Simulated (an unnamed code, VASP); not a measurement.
# SnS: VASP beside the unnamed code

One calculation is typed for both programs; each brings its own data sets and cutoff. How far apart do they land?

Main program and level: unnamed code; plane waves, with VASP 6.6.1 beside it; single point at LDA.

## (1) The structure

It takes space group Pnma (No. 62, orthorhombic). The conventional cell has a = 11.200 Å, b = 3.987 Å, c = 4.334 Å, α = 90.00°, β = 90.00°, γ = 90.00°. Nearest to Sn lie 3 S at 2.63 to 2.67 Å. S has 3 Sn at 2.63 to 2.67 Å nearest. Farther neighbours and most contacts between anions are not listed.

## (2) the unnamed code: single point, LDA

The unnamed code runs on its default PAW (the set named soft_2) files.

A single point gives forces, pressure and levels at one fixed geometry, so differences don't come from the geometry; what else differs is listed under the comparison.

input.yaml

```yaml
crystal:
  lattice:
    - [11.2, 0.0, 0.0]
    - [0.0, 3.987, 0.0]
    - [0.0, 0.0, 4.334]
  atoms:
    - { symbol: Sn, position: [0.8806, 0.75, 0.8802] }
    - { symbol: Sn, position: [0.6194, 0.25, 0.3802] }
    - { symbol: Sn, position: [0.3806, 0.75, 0.6198] }
    - { symbol: Sn, position: [0.1194, 0.25, 0.1198] }
    - { symbol: S, position: [0.1492, 0.75, 0.5207] }
    - { symbol: S, position: [0.3508, 0.25, 0.0207] }
    - { symbol: S, position: [0.6492, 0.75, 0.9793] }
    - { symbol: S, position: [0.8508, 0.25, 0.4793] }
hamiltonian:
  xc: lda
  pseudopotentials: { kind: paw }
kpoints:
  mp_grid: { grid: [3, 8, 7] }
scf:
  occupations: { method: gaussian, width: 0.01 }
  n_extra_bands: 6
output:
  forces: true
  stress: true
  eigenvalues: true
```

Started as:

```sh
> dft run input.yaml --threads 4 --pin off --max-ram 9216MiB --backend cpu --events-out ev --progress --plain --runs-dir out
```

Numbers of over 12 decimals in the logs are rounded to 6 here.

Log:

```text
scf.n_extra_bands = 6 over 40 filled bands (N_el = 80.0): the run solves 46 bands
Engine: dft, aarch64-unknown-linux-gnu
Pseudopotentials: kind: paw
Pseudopotential: Sn, paw, valence charge 14, recommended cutoff 420 eV (normal), Sn.paw
Pseudopotential: S, paw, valence charge 6, recommended cutoff 420 eV (normal), S.paw
Functional definition: SPW92
  exchange = slater_x
  correlation = pw_c
Crystal: 8 atoms, lattice volume = 193.532 Å³
Basis set: ecut = 420 eV, 3783 PW (Γ)
Bands: 46, of which v1, the nominal top of the filled ones, is band 40 counted from 1 (39 counted from 0)
Symmetry: 8 space group operations
Space group: Pnma (ITA 62), of the structure as read, at distance tolerance 5.8e-5 Å
k-points: 40 of 168
Non-local potential: Sn, projectors of the file, l = 0: 2, l = 1: 2, l = 2: 2, l = 3: 2
Non-local potential: S, projectors of the file, l = 0: 2, l = 1: 2, l = 2: 2
PAW form: soft (Blöchl's): semilocal exchange-correlation on the pseudo side does not see the compensation charge
PAW frozen core: Sn, regenerated for the run's functional, and the local potential with it (the file was generated under x = pbe(κ = 0.804, μ = 0.219515), c = pbe(β = 0.066725))
PAW frozen core: S, regenerated for the run's functional, and the local potential with it (the file was generated under x = pbe(κ = 0.804, μ = 0.219515), c = pbe(β = 0.066725))
PAW one-centre angular grid: Sn, 590 points (default); XC on 64 Gauss nodes
PAW one-centre angular grid: S, 110 points (default); XC on 64 Gauss nodes
Initial density: superposition of atomic densities (neutral atoms: chi_scale 0, normalization atom), corrected by the library's trained network
Initial wavefunctions: pseudopotential atomic-orbital guess
Functional: x = slater, c = lda
SCF iter   1: F=—  HF=-27000.069922 eV  |F-HF|=—  |Δ(HF+E_count)|=         —  Δρ=7.18e-3  dr2=1.31e-1  ethr=1.77e-3  ⟨swp⟩=7.5  Hψ=7699  notcnv=0
preconditioner: auto → Resta (q_TF=auto, 2.355 Å⁻¹)  ε∞=3.3  [insulator: Δε(μ)=0.813 eV  Ē_g=15.739 eV  σ=0.010 eV  W_gap=1.00  n_scr=48 (ndim 8)  ℏωp=23.9 eV  f_vac=0.000  D(μ)=0.00/eV (n_scr^D=0)  ε∞_Penn≈3.3]
SCF iter   2: F=—  HF=-27000.028522 eV  |F-HF|=—  |Δ(HF+E_count)|=   4.14e-2  Δρ=3.02e-3  dr2=1.14e-2  ethr=1.64e-4  ⟨swp⟩=2.2  Hψ=2653  notcnv=0  defer=66
SCF iter   3: F=—  HF=-27000.024269 eV  |F-HF|=—  |Δ(HF+E_count)|=   4.25e-3  Δρ=8.44e-4  dr2=1.17e-3  ethr=1.42e-5  ⟨swp⟩=2.0  Hψ=3548  notcnv=0  defer=66
SCF iter   4: F=—  HF=-27000.023904 eV  |F-HF|=—  |Δ(HF+E_count)|=   3.66e-4  Δρ=2.03e-4  dr2=5.82e-5  ethr=1.46e-6  ⟨swp⟩=2.0  Hψ=2396  notcnv=0  defer=66
SCF iter   5: F=—  HF=-27000.023892 eV  |F-HF|=—  |Δ(HF+E_count)|=   1.11e-5  Δρ=3.31e-5  dr2=1.76e-6  ethr=7.28e-8  ⟨swp⟩=2.3  Hψ=2589  notcnv=0  defer=66
SCF iter   6: F=-27000.023893 eV  HF=-27000.023893 eV  |F-HF|=4.68e-8  |Δ(HF+E_count)|=   1.70e-7  Δρ=5.53e-6  dr2=6.51e-8  ethr=1.25e-10  ⟨swp⟩=9.8  Hψ=9553  notcnv=0
SCF 1 converged in 6 iterations: F = -27000.023893 eV  dr2 = 6.51e-8
  greatest PAW one-centre occupation: 0.993 electrons in one spin orbital (limit 2), on the Sn atom at site 2 (counted from 0), in its partial waves of l = 2
SCF converged after 6 iterations
Free energy (F): -27000.023893 eV
Harris-Foulkes:  -27000.023893 eV  (|F-HF|=4.68e-8)
Internal energy: -27000.023893 eV  (E = F + TS)
E sigma→0 (E₀):  -27000.023893 eV
Fermi energy:    8.369703 eV
--- Per-component energies (eV) ---
  E_band       = -424.102047
  E_kinetic    = 1173.069009
  E_local      = -4325.606276  (includes V_loc(G=0)·N_el)
  E_nonlocal   = 5.162378
  E_hartree    = 2447.738530
  E_xc         = -1902.760895
  E_vxc        = -746.508080  (∫ρ·V_xc dr)
  E_paw        = -18244.468375  (= ΣΔE_a)
  E_vpaw       = -1425.694018  (= ΣTr[D̂ρ^β])
  E_aug_tail   = 0.000005  (compensation charges beyond the density's cutoff)
  E_ewald      = -6155.470652
  E_core_change = 2.312383  (= ΣΔE_core)
  E_smearing   = -0.000000  (= −TS)
  E_closure    = 0.000000  (closes the sum)
  Σ components = -27000.023893   (vs F -27000.023893, Δ=0.00e0)
--- Forces (eV/Å), atoms counted from 1 ---
  atom   1  Sn    -0.04463331     0.00000000    -0.04499676
  atom   2  Sn     0.04463331     0.00000000    -0.04499676
  atom   3  Sn    -0.04463331     0.00000000     0.04499676
  atom   4  Sn     0.04463331     0.00000000     0.04499676
  atom   5  S     -0.01472089     0.00000000    -0.02758892
  atom   6  S      0.01472089     0.00000000    -0.02758892
  atom   7  S     -0.01472089     0.00000000     0.02758892
  atom   8  S      0.01472089     0.00000000     0.02758892
  max |Σ_I F_I| component: 8.67e-18 eV/Å
--- Stress (GPa, compression-positive) ---
       -2.195833       0.000000       0.000000
        0.000000      -2.438046       0.000000
        0.000000       0.000000      -2.462648
  P = ⅓ Tr σ = -2.3655 GPa (-23.655 kbar)
--- Band table (eV; the first three rows and the last of 40) ---
  k-point 0: bands = [... 36 lower, 6.1091, 6.7572, 7.1927, 7.4338, 8.8107, 10.8186, 10.8522, 10.9154, ... 2 higher]
  k-point 1: bands = [... 36 lower, 6.1368, 6.9360, 7.1535, 7.4443, 8.9256, 10.1615, 10.9028, 11.0544, ... 2 higher]
  k-point 2: bands = [... 36 lower, 6.5619, 7.0895, 7.3699, 7.7880, 9.1747, 9.4302, 10.0743, 10.3238, ... 2 higher]
  k-point 39: bands = [... 36 lower, 6.0015, 6.0015, 6.5051, 6.5051, 10.4277, 10.4277, 10.8082, 10.8082, ... 2 higher]
```

The job ended after 6.6 s (4 threads of Arm Neoverse V1, shared host; peak memory 0.66 GiB).

The run ends at a pressure of -2.37 GPa, with forces up to 0.063 eV/Å.

## (3) VASP: single point, LDA

The same cell, functional (in two slightly different forms), mesh and smearing now go to VASP, with its own data sets and cutoff.

Lines of VASP's logs that name or quote its potential files are left out.

INCAR

```
SYSTEM = SnS
PREC = Accurate
ENCUT = 400
EDIFF = 1E-07
NELM = 100
ISMEAR = 0
SIGMA = 0.01
LREAL = .FALSE.
ALGO = Normal
GGA = CA
NBANDS = 49
LORBIT = 11
LWAVE = .FALSE.
LCHARG = .FALSE.
KPAR = 4
```

POSCAR

```
SnS
1.0
   11.2000000000      0.0000000000      0.0000000000
    0.0000000000      3.9870000000      0.0000000000
    0.0000000000      0.0000000000      4.3340000000
Sn S
4 4
Direct
    0.8806000000      0.7500000000      0.8802000000
    0.6194000000      0.2500000000      0.3802000000
    0.3806000000      0.7500000000      0.6198000000
    0.1194000000      0.2500000000      0.1198000000
    0.1492000000      0.7500000000      0.5207000000
    0.3508000000      0.2500000000      0.0207000000
    0.6492000000      0.7500000000      0.9793000000
    0.8508000000      0.2500000000      0.4793000000
```

KPOINTS

```
Automatic mesh
0
Gamma
3 8 7
0 0 0
```

PAW data sets: Sn_d and S (PBE family, release 64).

Started as:

```sh
> mpirun -np 4 vasp_std
```

Log:

```text
[banner, memory and clock lines left out]
running    4 mpi-ranks, on    1 nodes
 distrk:  each k-point on    1 cores,    4 groups
 distr:  one band on    1 cores,    1 groups

 POSCAR found type information on POSCAR SnS
 POSCAR found :  2 types and       8 ions
|                                                                             |
|               ----> ADVICE to this user running VASP <----                  |
|                                                                             |
|     You enforced a specific xc type in the INCAR file but a different       |
|     [... a line on the potential file left out ...]
|     I HOPE YOU KNOW WHAT YOU ARE DOING!                                     |
|                                                                             |

 LDA part: xc-table for (Slater(with rela. corr.)+CA(PZ))
 , standard interpolation
 POSCAR, INCAR and KPOINTS ok, starting setup
 FFT: planning ... GRIDC
 FFT: planning ... GRID_SOFT
 FFT: planning ... GRID
 WAVECAR not read
 entering main loop
       N       E                     dE             d eps       ncg     rms          rms(c)
DAV:   1     0.819182038839E+03    0.81918E+03   -0.32032E+04  4153   0.187E+03
DAV:   2     0.104293216228E+03   -0.71489E+03   -0.69359E+03  3928   0.546E+02
DAV:   3    -0.321496187818E+02   -0.13644E+03   -0.13006E+03  4755   0.198E+02
DAV:   4    -0.414773402977E+02   -0.93277E+01   -0.91838E+01  4674   0.535E+01
DAV:   5    -0.418335486424E+02   -0.35621E+00   -0.35535E+00  4709   0.109E+01    0.105E+01
DAV:   6    -0.406744782687E+02    0.11591E+01   -0.25282E+00  5562   0.909E+00    0.685E+00
DAV:   7    -0.406561831089E+02    0.18295E-01   -0.81284E-01  5166   0.359E+00    0.202E+00
DAV:   8    -0.406436516336E+02    0.12531E-01   -0.85556E-02  5495   0.181E+00    0.502E-01
DAV:   9    -0.406430552036E+02    0.59643E-03   -0.10005E-02  4775   0.544E-01    0.106E-01
DAV:  10    -0.406430722666E+02   -0.17063E-04   -0.82523E-04  5670   0.163E-01    0.697E-02
DAV:  11    -0.406430907590E+02   -0.18492E-04   -0.19446E-04  5351   0.734E-02    0.266E-02
DAV:  12    -0.406430807629E+02    0.99961E-05   -0.44598E-05  5392   0.406E-02    0.751E-03
DAV:  13    -0.406430811905E+02   -0.42760E-06   -0.37296E-06  4847   0.943E-03    0.247E-03
DAV:  14    -0.406430811789E+02    0.11658E-07   -0.25236E-07  3776   0.285E-03
   1 F= -.40643081E+02 E0= -.40643081E+02  d E =-.348299E-28
```

Parts of OUTCAR (step 3):

```text
ion  position               nearest neighbor table
   1  0.881  0.750  0.880-   7 2.63   8 2.67   8 2.67   4 3.49   4 3.49
   2  0.619  0.250  0.380-   8 2.63   7 2.67   7 2.67   3 3.49   3 3.49
   3  0.381  0.750  0.620-   5 2.63   6 2.67   6 2.67   2 3.49   2 3.49
   4  0.119  0.250  0.120-   6 2.63   5 2.67   5 2.67   1 3.49   1 3.49
   5  0.149  0.750  0.521-   3 2.63   4 2.67   4 2.67
   6  0.351  0.250  0.021-   4 2.63   3 2.67   3 2.67
   7  0.649  0.750  0.979-   1 2.63   2 2.67   2 2.67
   8  0.851  0.250  0.479-   2 2.63   1 2.67   1 2.67

  LATTYP: Found a simple orthorhombic cell.
 ALAT       =     3.9870000000
 B/A-ratio  =     1.0870328568
 C/A-ratio  =     2.8091296714

 Subroutine GETGRP returns: Found  8 space group operations
 (whereof  2 operations were pure point group operations)

The static configuration has the point symmetry S_2 .
 The point group associated with its full space group is D_2h.

 Found     40 irreducible k-points:

   k-points           NKPTS =     40   k-points in BZ     NKDIM =     40   number of bands    NBANDS=     49

   dimension x,y,z NGX =    80 NGY =   28 NGZ =   28
   dimension x,y,z NGXF=   160 NGYF=   56 NGZF=   56

   ENCUT  =  400.0 eV  29.40 Ry    5.42 a.u.  18.26  6.50  7.07*2*pi/ulx,y,z

   NELECT =      80.0000    total number of electrons

 k-points in reciprocal lattice and weights: Automatic mesh
   0.00000000  0.00000000  0.00000000       0.006
   0.33333333  0.00000000  0.00000000       0.012
   0.00000000  0.12500000  0.00000000       0.012
   0.33333333  0.12500000  0.00000000       0.024
   0.00000000  0.25000000  0.00000000       0.012
   0.33333333  0.25000000  0.00000000       0.024
   0.00000000  0.37500000  0.00000000       0.012
   0.33333333  0.37500000  0.00000000       0.024
   0.00000000  0.50000000  0.00000000       0.006
[...]
0.00000000  0.50000000  0.42857143       0.012
   0.33333333  0.50000000  0.42857143       0.024

 average (electrostatic) potential at core
       1-100.4242       2-100.4242       3-100.4242       4-100.4242       5 -85.2655
       6 -85.2655       7 -85.2655       8 -85.2655

 E-fermi :   5.9784

 k-point     1 :       0.0000    0.0000    0.0000
  band No.  band energies     occupation
    ...
     36       3.8224      2.00000
     37       4.0514      2.00000
     38       4.7260      2.00000
     39       5.1498      2.00000
     40       5.3951      2.00000
     41       6.7635      0.00000
     42       8.7727      0.00000
     43       8.8050      0.00000
     44       8.8685      0.00000
     45       9.2025      0.00000
    ...

 k-point     2 :       0.3333    0.0000    0.0000
  band No.  band energies     occupation
    ...
     36       3.6958      2.00000
     37       3.9400      2.00000
     38       3.9463      2.00000
     39       5.2444      2.00000
     40       5.3644      2.00000
     41       7.8438      0.00000
     42       8.5288      0.00000
     43       8.5845      0.00000
     44       8.9286      0.00000
     45       9.5696      0.00000
    ...

 k-point     3 :       0.0000    0.1250    0.0000
  band No.  band energies     occupation
    ...
     36       3.8670      2.00000
     37       4.0500      2.00000
     38       5.0331      2.00000
     39       5.1510      2.00000
     40       5.3386      2.00000
     41       6.8997      0.00000
     42       8.3596      0.00000
     43       8.9362      0.00000
     44       9.0064      0.00000
     45       9.1350      0.00000
    ...

  Total       -2.4685377     -2.7619086     -2.7586895      0.0000000      0.0000000      0.0000000
  in kB      -20.4360606    -22.8647636    -22.8381137      0.0000000      0.0000000      0.0000000
  external PRESSURE =     -22.0463126 kB  Pullay stress =       0.0000000 kB

  energy-cutoff  :      400.00
  volume of cell :      193.53
      direct lattice vectors                 reciprocal lattice vectors
    11.200000000  0.000000000  0.000000000     0.089285714  0.000000000  0.000000000
     0.000000000  3.987000000  0.000000000     0.000000000  0.250815149  0.000000000
     0.000000000  0.000000000  4.334000000     0.000000000  0.000000000  0.230733733

 POSITION                                       TOTAL-FORCE (eV/Angst)
 -----------------------------------------------------------------------------------
      9.86272      2.99025      3.81479        -0.015950     -0.000000     -0.023428
      6.93728      0.99675      1.64779         0.015950      0.000000     -0.023428
      4.26272      2.99025      2.68621        -0.015950     -0.000000      0.023428
      1.33728      0.99675      0.51921         0.015950      0.000000      0.023428
      1.67104      2.99025      2.25671        -0.025409     -0.000000     -0.011008
      3.92896      0.99675      0.08971         0.025409     -0.000000     -0.011008
      7.27104      2.99025      4.24429        -0.025409     -0.000000      0.011008
      9.52896      0.99675      2.07729         0.025409     -0.000000      0.011008
 -----------------------------------------------------------------------------------
    total drift:                                0.000000      0.000000      0.000000

  FREE ENERGIE OF THE ION-ELECTRON SYSTEM (eV)
  ---------------------------------------------------
  free  energy   TOTEN  =       -40.6430811789 eV

  energy  without entropy=      -40.6430811789  energy(sigma->0) =      -40.64308118

 total charge
# of ion       s       p       d       tot
------------------------------------------
    1        1.335   0.765  10.014  12.114
    2        1.335   0.765  10.014  12.114
    3        1.335   0.765  10.014  12.114
    4        1.335   0.765  10.014  12.114
    5        1.345   2.305   0.000   3.651
    6        1.345   2.305   0.000   3.651
    7        1.345   2.305   0.000   3.651
    8        1.345   2.305   0.000   3.651
--------------------------------------------------
tot         10.722  12.281  40.056  63.059

[... 3 further parts left out ...]
```

The PAW data sets were made with PBE, though LDA sets exist; this is a small mismatch.

## (4) Comparison

Known differences besides the PAW data sets themselves: the two LDA forms differ slightly; the cutoff is 420 eV in the unnamed code and 400 eV in VASP; the unnamed code makes its cores anew for this functional, VASP keeps those of its PBE data sets. Total energies have different zeros and are not compared.

The two programs side by side:

```tsv
quantity	unnamed code	VASP	difference
pressure (GPa)	-2.37	-2.20	-0.16
gap on the k mesh (eV)	0.882	0.860	+0.022
```

At this near-relaxed geometry the largest component of a force difference is 29 meV/Å.

## (5) Looking for the cause

The difference is large enough to ask for its cause, so further runs change the set-up of one program at a time, as the table lists.

```tsv
run	r.m.s. force difference (meV/Å)
as above	17
cores kept as stored, as VASP does, whose cores stay as stored	14
The unnamed code's all-electron LAPW method	17
The unnamed code's larger PAW set (cutoff 770 eV)	17
norm-conserving potentials (cutoff 980 eV)	5.7
```

Wall times of the further runs, in the table's order: the unnamed code 6.6 s, the unnamed code 48 s, the unnamed code 26 s and the unnamed code 20 s, on 4 threads of Arm Neoverse V1, shared host.

## (6) Results

```json
{
  "r.m.s. force difference (single point, LDA)": "17 meV/Å"
}
```

The r.m.s. force difference is 17 meV/Å (single point, LDA), beyond the 12 meV/Å picked in this series as the mark of a large difference. For single point, LDA: with norm-conserving potentials (cutoff 980 eV) the r.m.s. force difference shrinks in size, from 17 to 5.7 meV/Å. The all-electron run, which needs no data set, lies 17 meV/Å from VASP, against 17 for the unnamed code's PAW result. Differences of this kind measure data sets and numerical settings, not the functional's error against experiment.

[Lines on the potential files, build, host, timing and source positions are cut from VASP's logs without a mark.]

[Logs are printed without paths, hosts, clocks, repeated set-up lines and the standing remarks that a program may print on its own settings, such as how far it seeks lower states.]

[Hosts, paths, dates, database ids (printed as entryN), source tags and the programs' standing remarks are cut or masked in the printed files.]
